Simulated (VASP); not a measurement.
# ZrOs (Pm-3m) in VASP: single point with r2SCAN

Aim: the single point of ZrOs with r2SCAN.

Program: VASP 6.6.1. These are calculated values, not measurements. Logs are shortened: lines on timing, memory, paths and dates and some standing lists are left out, and cuts for length are marked.

## Step 1: The cell of the first run

It takes space group Pm-3m (No. 221, cubic). Conventional cell: a = 3.273 Å, b = 3.273 Å, c = 3.273 Å, α = 90.00°, β = 90.00°, γ = 90.00°. Zr (site symmetry m-3m) has 8 Os at 2.83 Å and 6 Zr at 3.27 Å within 3.7 Å. Within 3.7 Å of Os (site symmetry m-3m) lie 8 Zr at 2.83 Å and 6 Os at 3.27 Å.

## Step 2: Single point, r2SCAN

POSCAR

```
ZrOs
1.0
    3.2733156723      0.0000000000      0.0000000000
    0.0000000000      3.2733156723      0.0000000000
    0.0000000000      0.0000000000      3.2733156723
Zr Os
1 1
Direct
    0.5000000000      0.5000000000      0.5000000000
    0.0000000000      0.0000000000      0.0000000000
```

INCAR.step1

```
  PREC = Accurate
  ENCUT = 660
  ISMEAR = 0
  SIGMA = 0.1
  LREAL = False
  LASPH = True
  NELM = 120
  NBANDS = 17
  GGA = PE
  ALGO = Normal
  EDIFF = 1E-5
  LWAVE = True
  LCHARG = False
  GGA_COMPAT = False
```

INCAR.step2

```
  PREC = Accurate
  ENCUT = 660
  EDIFF = 1E-6
  ISMEAR = 0
  SIGMA = 0.1
  LREAL = False
  LASPH = True
  NELM = 120
  ALGO = Normal
  ISIF = 2
  LWAVE = False
  LCHARG = True
  METAGGA = R2SCAN
  LMIXTAU = True
  LELF = True
  LVHAR = True
  NBANDS = 17
  ISTART = 1
  GGA_COMPAT = False
```

KPOINTS

```
regular mesh
0
Gamma
  16 16 16
```

Potentials or basis: VASP PAW PBE potentials, release 64 (Zr_sv, Os).

The run is started by

```
$ cat potpaw_PBE.64/Zr_sv/POTCAR potpaw_PBE.64/Os/POTCAR > POTCAR
$ cp INCAR.step1 INCAR
$ mpirun -np 1 vasp_std > vasp.out
$ cp INCAR.step2 INCAR
$ mpirun -np 1 vasp_std > vasp.out
```

OUTCAR:

```text
PREC = Accurate
   ENCUT = 660
   EDIFF = 1E-6
   ISMEAR = 0
   LREAL = False
   LASPH = True
   NELM = 120
   ISIF = 2
   METAGGA = R2SCAN
   ISTART = 1

 ion  position               nearest neighbor table
   1  0.500  0.500  0.500-   2 2.83   2 2.83   2 2.83   2 2.83   2 2.83   2 2.83   2 2.83   2 2.83

   2  0.000  0.000  0.000-   1 2.83   1 2.83   1 2.83   1 2.83   1 2.83   1 2.83   1 2.83   1 2.83

  LATTYP: Found a simple cubic cell.
 ALAT       =     3.2733156723

  Lattice vectors:

 A1 = (   3.2733156723,   0.0000000000,   0.0000000000)
 A2 = (   0.0000000000,   3.2733156723,   0.0000000000)
 A3 = (   0.0000000000,   0.0000000000,   3.2733156723)

Analysis of symmetry for initial positions (statically):
=====================================================================
 Subroutine PRICEL returns:
 Original cell was already a primitive cell.

 Routine SETGRP: Setting up the symmetry group for a
 simple cubic supercell.

 Subroutine GETGRP returns: Found 48 space group operations
 (whereof 48 operations were pure point group operations)
 out of a pool of 48 trial point group operations.

The static configuration has the point symmetry O_h .

Analysis of symmetry for dynamics (positions and initial velocities):
=====================================================================
 Subroutine PRICEL returns:
 Original cell was already a primitive cell.

 Routine SETGRP: Setting up the symmetry group for a
 simple cubic supercell.

 Subroutine GETGRP returns: Found 48 space group operations
 (whereof 48 operations were pure point group operations)
 out of a pool of 48 trial point group operations.

The dynamic configuration has the point symmetry O_h .

 Subroutine INISYM returns: Found 48 space group operations
 (whereof 48 operations are pure point group operations),
 and found     1 'primitive' translations

----------------------------------------------------------------------------------------

                                     Primitive cell

  volume of cell :      35.0723

  direct lattice vectors                    reciprocal lattice vectors
     3.273315672  0.000000000  0.000000000     0.305500630  0.000000000  0.000000000
     0.000000000  3.273315672  0.000000000     0.000000000  0.305500630  0.000000000
     0.000000000  0.000000000  3.273315672     0.000000000  0.000000000  0.305500630

  length of vectors
     3.273315672  3.273315672  3.273315672     0.305500630  0.305500630  0.305500630

  position of ions in fractional coordinates (direct lattice)
     0.500000000  0.500000000  0.500000000
     0.000000000  0.000000000  0.000000000

  ion indices of the primitive-cell ions
   primitive index   ion index
                 1           1
                 2           2

----------------------------------------------------------------------------------------

 KPOINTS: regular mesh

Automatic generation of k-mesh.
 Grid dimensions read from file:
 generate k-points for:   16   16   16

 Generating k-lattice:

  Cartesian coordinates                     Fractional coordinates (reciprocal lattice)
     0.019093789  0.000000000  0.000000000     0.062500000  0.000000000  0.000000000
     0.000000000  0.019093789  0.000000000     0.000000000  0.062500000  0.000000000
     0.000000000  0.000000000  0.019093789     0.000000000  0.000000000  0.062500000

  Length of vectors
     0.019093789  0.019093789  0.019093789

  Shift w.r.t. Gamma in fractional coordinates (k-lattice)
     0.000000000  0.000000000  0.000000000

 Subroutine IBZKPT returns following result:
 ===========================================

 Found    165 irreducible k-points:

 Following reciprocal coordinates:
            Coordinates               Weight
  0.000000  0.000000  0.000000      1.000000
  0.062500  0.000000  0.000000      6.000000
  0.125000  0.000000  0.000000      6.000000
  0.187500  0.000000  0.000000      6.000000
  0.250000  0.000000  0.000000      6.000000
  0.312500  0.000000  0.000000      6.000000
[... 16 lines left out ...]
  0.437500  0.125000  0.000000     24.000000
  0.500000  0.125000  0.000000     12.000000
 [... further k-points ...]
   k-points           NKPTS =    165   k-points in BZ     NKDIM =    165   number of bands    NBANDS=     17
   number of dos      NEDOS =    301   number of ions     NIONS =      2
   total plane-waves  NPLWV =  21952
   dimension x,y,z NGX =    28 NGY =   28 NGZ =   28
   dimension x,y,z NGXF=    56 NGYF=   56 NGZF=   56
   ions per type =               1   1
   NGX,Y,Z   is equivalent  to a cutoff of  14.22, 14.22, 14.22 a.u.
   NGXF,Y,Z  is equivalent  to a cutoff of  28.44, 28.44, 28.44 a.u.
 SYSTEM =  unknown system
   PREC   = accura    normal or accurate (medium, high low for compatibility)
   ISTART =      1    job   : 0-new  1-cont  2-samecut
   ICHARG =      0    charge: 1-file 2-atom 10-const
   ISPIN  =      1    spin polarized calculation?
   LNONCOLLINEAR =      F non collinear calculations
   LSORBIT =      F    spin-orbit coupling
   LASPH  =      T    aspherical Exc in radial PAW
   ENCUT  =  660.0 eV  48.51 Ry    6.96 a.u.   6.86  6.86  6.86*2*pi/ulx,y,z
   NELM   =    120;   NELMIN=  2; NELMDL=  0     # of ELM steps
   EDIFF  = 0.1E-05   stopping-criterion for ELM
   LREAL  =      F    real-space projection
   EDIFFG = 0.1E-04   stopping-criterion for IOM
   NSW    =      0    number of steps for IOM
   IBRION =     -1    ionic relax: 0-MD 1-quasi-New 2-CG
   NFREE  =      0    steps in history (QN), initial steepest desc. (CG)
   ISIF   =      2    stress and relaxation
   ISYM   =      2    0-nonsym 1-usesym 2-fastsym
   POTIM  = 0.5000    time-step for ionic-motion
   TEBEG  =    0.0;   TEEND  =   0.0 temperature during run
   PSTRESS=    0.0 pullay stress
   NELECT =      20.0000    total number of electrons
   NUPDOWN=      -1.0000    fix difference up-down
   EMIN   =  10.00;   EMAX   =-10.00  energy-range for DOS
   EFERMI =   0.00;   METHOD = LEGACY
   ISMEAR =     0;   SIGMA  =   0.10  broadening in eV -4-tet -1-fermi 0-gaus
   EFERMI_NEDOS =   21; number of points for ismear=-14 and -15
   IALGO  =     38    algorithm
   IMIX   =      4    mixing-type and parameters
     AMIX     =   0.40;   BMIX     =  1.00
     AMIX_MAG =   1.60;   BMIX_MAG =  1.00
  volume/ion in A,a.u.               =      17.54       118.34
  Fermi-wavevector in a.u.,A,eV,Ry     =   1.357574  2.565443 25.075646  1.843008
  Thomas-Fermi vector in A             =   2.484481
   LORBIT       =      0    0 simple, 1 ext, 2 COOP (PROOUT), +10 PAW based schemes
   METAGGA = R2SCAN    functional components
   LHFCALC =     F    Hartree Fock is set to
   AEXX    =    0.0000 exact exchange contribution
   IVDW    =     0    specifies the selected vdW correction
   LEPSILON=     F    determine dielectric tensor
   LRPA    =     F    only Hartree local field effects (RPA)
 non-spin polarized calculation
 Gauss-broadening in eV      SIGMA  =   0.10
  energy-cutoff  :      660.00
  volume of cell :       35.07
 maximum number of plane-waves:      1376
 NGX is ok and might be reduce to    28
   NGX = 13   NGY = 13   NGZ = 13

 number of electron      20.0000000 magnetization

 Free energy of the ion-electron system (eV)
  ---------------------------------------------------
  ext. energy  EPLUGINS =         0.00000000
  ---------------------------------------------------
  free energy    TOTEN  =       -77.08164659 eV

  energy without entropy =      -77.07934238  energy(sigma->0) =      -77.08049449

 E-fermi :   9.6348     XC(G=0): -13.6548

 val. band max:        9.6188390237   @ k =   0.4375   0.1250   0.0000
 cond. band min:       9.6579685415   @ k =   0.5000   0.1250   0.0625
 fundamental gap:      0.0391295178
 Fermi energy:         9.6347530033

 k-point     1 :       0.0000    0.0000    0.0000
  band No.  band energies     occupation
      1     -40.8747      2.00000
      2     -18.0232      2.00000
      3     -18.0232      2.00000
      4     -18.0232      2.00000
      5       1.2975      2.00000
      6       4.3849      2.00000
[... 9 lines left out ...]
     16      18.0145      0.00000
     17      18.0145      0.00000

 k-point     2 :       0.0625    0.0000    0.0000
  band No.  band energies     occupation
      1     -40.8730      2.00000
      2     -18.0440      2.00000
      3     -18.0224      2.00000
      4     -18.0224      2.00000
      5       1.3863      2.00000
      6       4.4266      2.00000
[... 9 lines left out ...]
     16      17.7377      0.00000
     17      18.4981      0.00000

 k-point     3 :       0.1250    0.0000    0.0000
  band No.  band energies     occupation
      1     -40.8679      2.00000
      2     -18.1026      2.00000
      3     -18.0202      2.00000
      4     -18.0202      2.00000
      5       1.6473      2.00000
      6       4.5506      2.00000
[... 9 lines left out ...]
     16      17.0401      0.00000
     17      19.5639      0.00000

 k-point     4 :       0.1875    0.0000    0.0000
  band No.  band energies     occupation
      1     -40.8604      2.00000
      2     -18.1892      2.00000
      3     -18.0169      2.00000
      4     -18.0169      2.00000
      5       2.0651      2.00000
      6       4.7529      2.00000
[... 9 lines left out ...]
     16      16.1919      0.00000
     17      20.8598      0.00000
[... 343 lines left out ...]
      1     -40.8295      2.00000
      2     -18.4561      2.00000
      3     -18.0715      2.00000
      4     -17.9980      2.00000
      5       3.9975      2.00000
      6       5.6609      2.00000
[... 9 lines left out ...]
     16      15.5018      0.00000
     17      22.9711      0.00000

 k-point    23 :       0.4375    0.1250    0.0000
  band No.  band energies     occupation
      1     -40.8246      2.00000
      2     -18.5088      2.00000
      3     -18.0679      2.00000
      4     -17.9952      2.00000
      5       4.4773      2.00000
      6       5.7843      2.00000
[... 9 lines left out ...]
     16      15.5644      0.00000
     17      23.3185      0.00000

 k-point    24 :       0.5000    0.1250    0.0000
  band No.  band energies     occupation
      1     -40.8229      2.00000
      2     -18.5272      2.00000
      3     -18.0666      2.00000
      4     -17.9942      2.00000
      5       4.6865      2.00000
      6       5.7835      2.00000
[... 9 lines left out ...]
     16      15.6262      0.00000
     17      23.2737      0.00000

 [... further k-points ...]

------------------------ aborting loop because EDIFF is reached ----------------------------------------

  FORCE on cell =-STRESS in cart. coord.  units (eV):
  Direction    XX          YY          ZZ          XY          YZ          ZX
  --------------------------------------------------------------------------------------
  -------------------------------------------------------------------------------------
  Total        0.0229147      0.0229147      0.0229147     -0.0000000      0.0000000     -0.0000000
  in kB        1.0467935      1.0467935      1.0467935     -0.0000000      0.0000000     -0.0000000
  external PRESSURE =       1.0467935 kB  Pullay stress =       0.0000000 kB

 VOLUME and BASIS-vectors are now :
 -----------------------------------------------------------------------------
  energy-cutoff  :      660.00
  volume of cell :       35.07
      direct lattice vectors                 reciprocal lattice vectors
     3.273315672  0.000000000  0.000000000     0.305500630  0.000000000  0.000000000
     0.000000000  3.273315672  0.000000000     0.000000000  0.305500630  0.000000000
     0.000000000  0.000000000  3.273315672     0.000000000  0.000000000  0.305500630

 POSITION                                       TOTAL-FORCE (eV/Angst)
 -----------------------------------------------------------------------------------
      1.63666      1.63666      1.63666         0.000000      0.000000      0.000000
      0.00000      0.00000      0.00000         0.000000      0.000000      0.000000
 -----------------------------------------------------------------------------------
    total drift:                                0.000000      0.000000      0.000000

  FREE ENERGIE OF THE ION-ELECTRON SYSTEM (eV)
  ---------------------------------------------------
  free  energy   TOTEN  =       -77.0816465913 eV

  energy  without entropy=      -77.0793423835  energy(sigma->0) =      -77.08049449
```

It took 4.9 min on 1 thread of Intel Xeon 8481C, shared host; peak memory 0.29 GiB.

Results:

```yaml
Free_energy: -77.0816 eV
Pressure: 0.1 GPa
Band_gap_on_the_k_mesh: zero (bands 10 and 11 overlap by 1.59 eV)
```

Caveat: the PAW data sets were made with another functional, which shifts forces and pressure a little; spin-orbit coupling is left out, which moves the levels of the heavy elements.

The gap in the log of VASP goes by the Fermi energy; the results here count the filled bands.